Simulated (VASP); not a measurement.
Set up this calculation in VASP 6.6.1, as the native input.

```
Task                   : single point
Functional             : PBE
Potentials or basis    : VASP PAW PBE potentials, release 64 (Y_sv, Na_pv, S)
Cutoff                 : 520 eV
k mesh                 : 2 × 2 × 2
Occupations            : fermi-dirac, width 0.05 eV
Spin                   : no spin polarisation
Dipole correction      : no
Further INCAR settings : LREAL = Auto; ALGO = Fast; EDIFF = 1e-06; NBANDS = 70
```

The structure of Na3Y4S8 (a cell with a defect) lies in POSCAR:

```
Na3Y4S8
1.0
    7.9239695500      0.0000005800      0.0000002000
   -3.9619852700      6.8623586400     -0.0000001000
   -1.9809926400      1.1437263400      6.6249779500
Y Na S
4 3 8
Direct
    0.2522129360      0.2515766947      0.5008849840
    0.2521780972      0.7461691417      0.5100788334
    0.7468024111      0.2515452948      0.4916897687
    0.7467811004      0.7461419783      0.5008818067
   -0.0005230500     -0.0011471484      0.0008840784
    0.4994990043     -0.0011355545      0.0008798369
    0.9995003809      0.4988472613      0.0008879803
    0.1141679049      0.3723976583      0.7263535140
    0.3730302371      0.1135274611      0.2754099637
    0.1201042770      0.8782471438      0.7325056929
    0.3768334241      0.6215224579      0.2769130706
    0.6221577551      0.3761975802      0.7248612674
    0.8788818273      0.1194690049      0.2692692488
    0.6259444525      0.8841778471      0.7263495818
    0.8848147402      0.6253104932      0.2754099560
```

The input as run:

INCAR

```
  ALGO = Fast
  EDIFF = 1E-6
  ENCUT = 520
  GGA = PE
  ISIF = 2
  ISMEAR = -1
  LASPH = T
  LCHARG = F
  LREAL = Auto
  LWAVE = F
  NBANDS = 70
  NELM = 60
  PREC = Accurate
  SIGMA = 0.05
```

KPOINTS

```
k-points
0
Gamma
  2 2 2
```

Potentials or basis: VASP PAW PBE potentials, release 64 (Y_sv, Na_pv, S).

Command:

```console
$ cat potpaw_PBE.64/Y_sv/POTCAR potpaw_PBE.64/Na_pv/POTCAR potpaw_PBE.64/S/POTCAR > POTCAR
$ mpirun -np 1 vasp_std > vasp.out
```

Results of the run:

| Quantity | Value |
| --- | --- |
| Pressure | 0.7 GPa |
| Largest force | 0.005 eV/Å |
| Band gap on the k mesh | none (metal or under the smearing width) |

Caveat: the k mesh is coarse (spacing up to 0.47 Å⁻¹), so the values aren't converged.

Wall time 7.2 min on 1 thread of Intel(R) Xeon(R) Platinum 8488C (Sapphire Rapids) (shared host), peak memory 0.49 GiB.
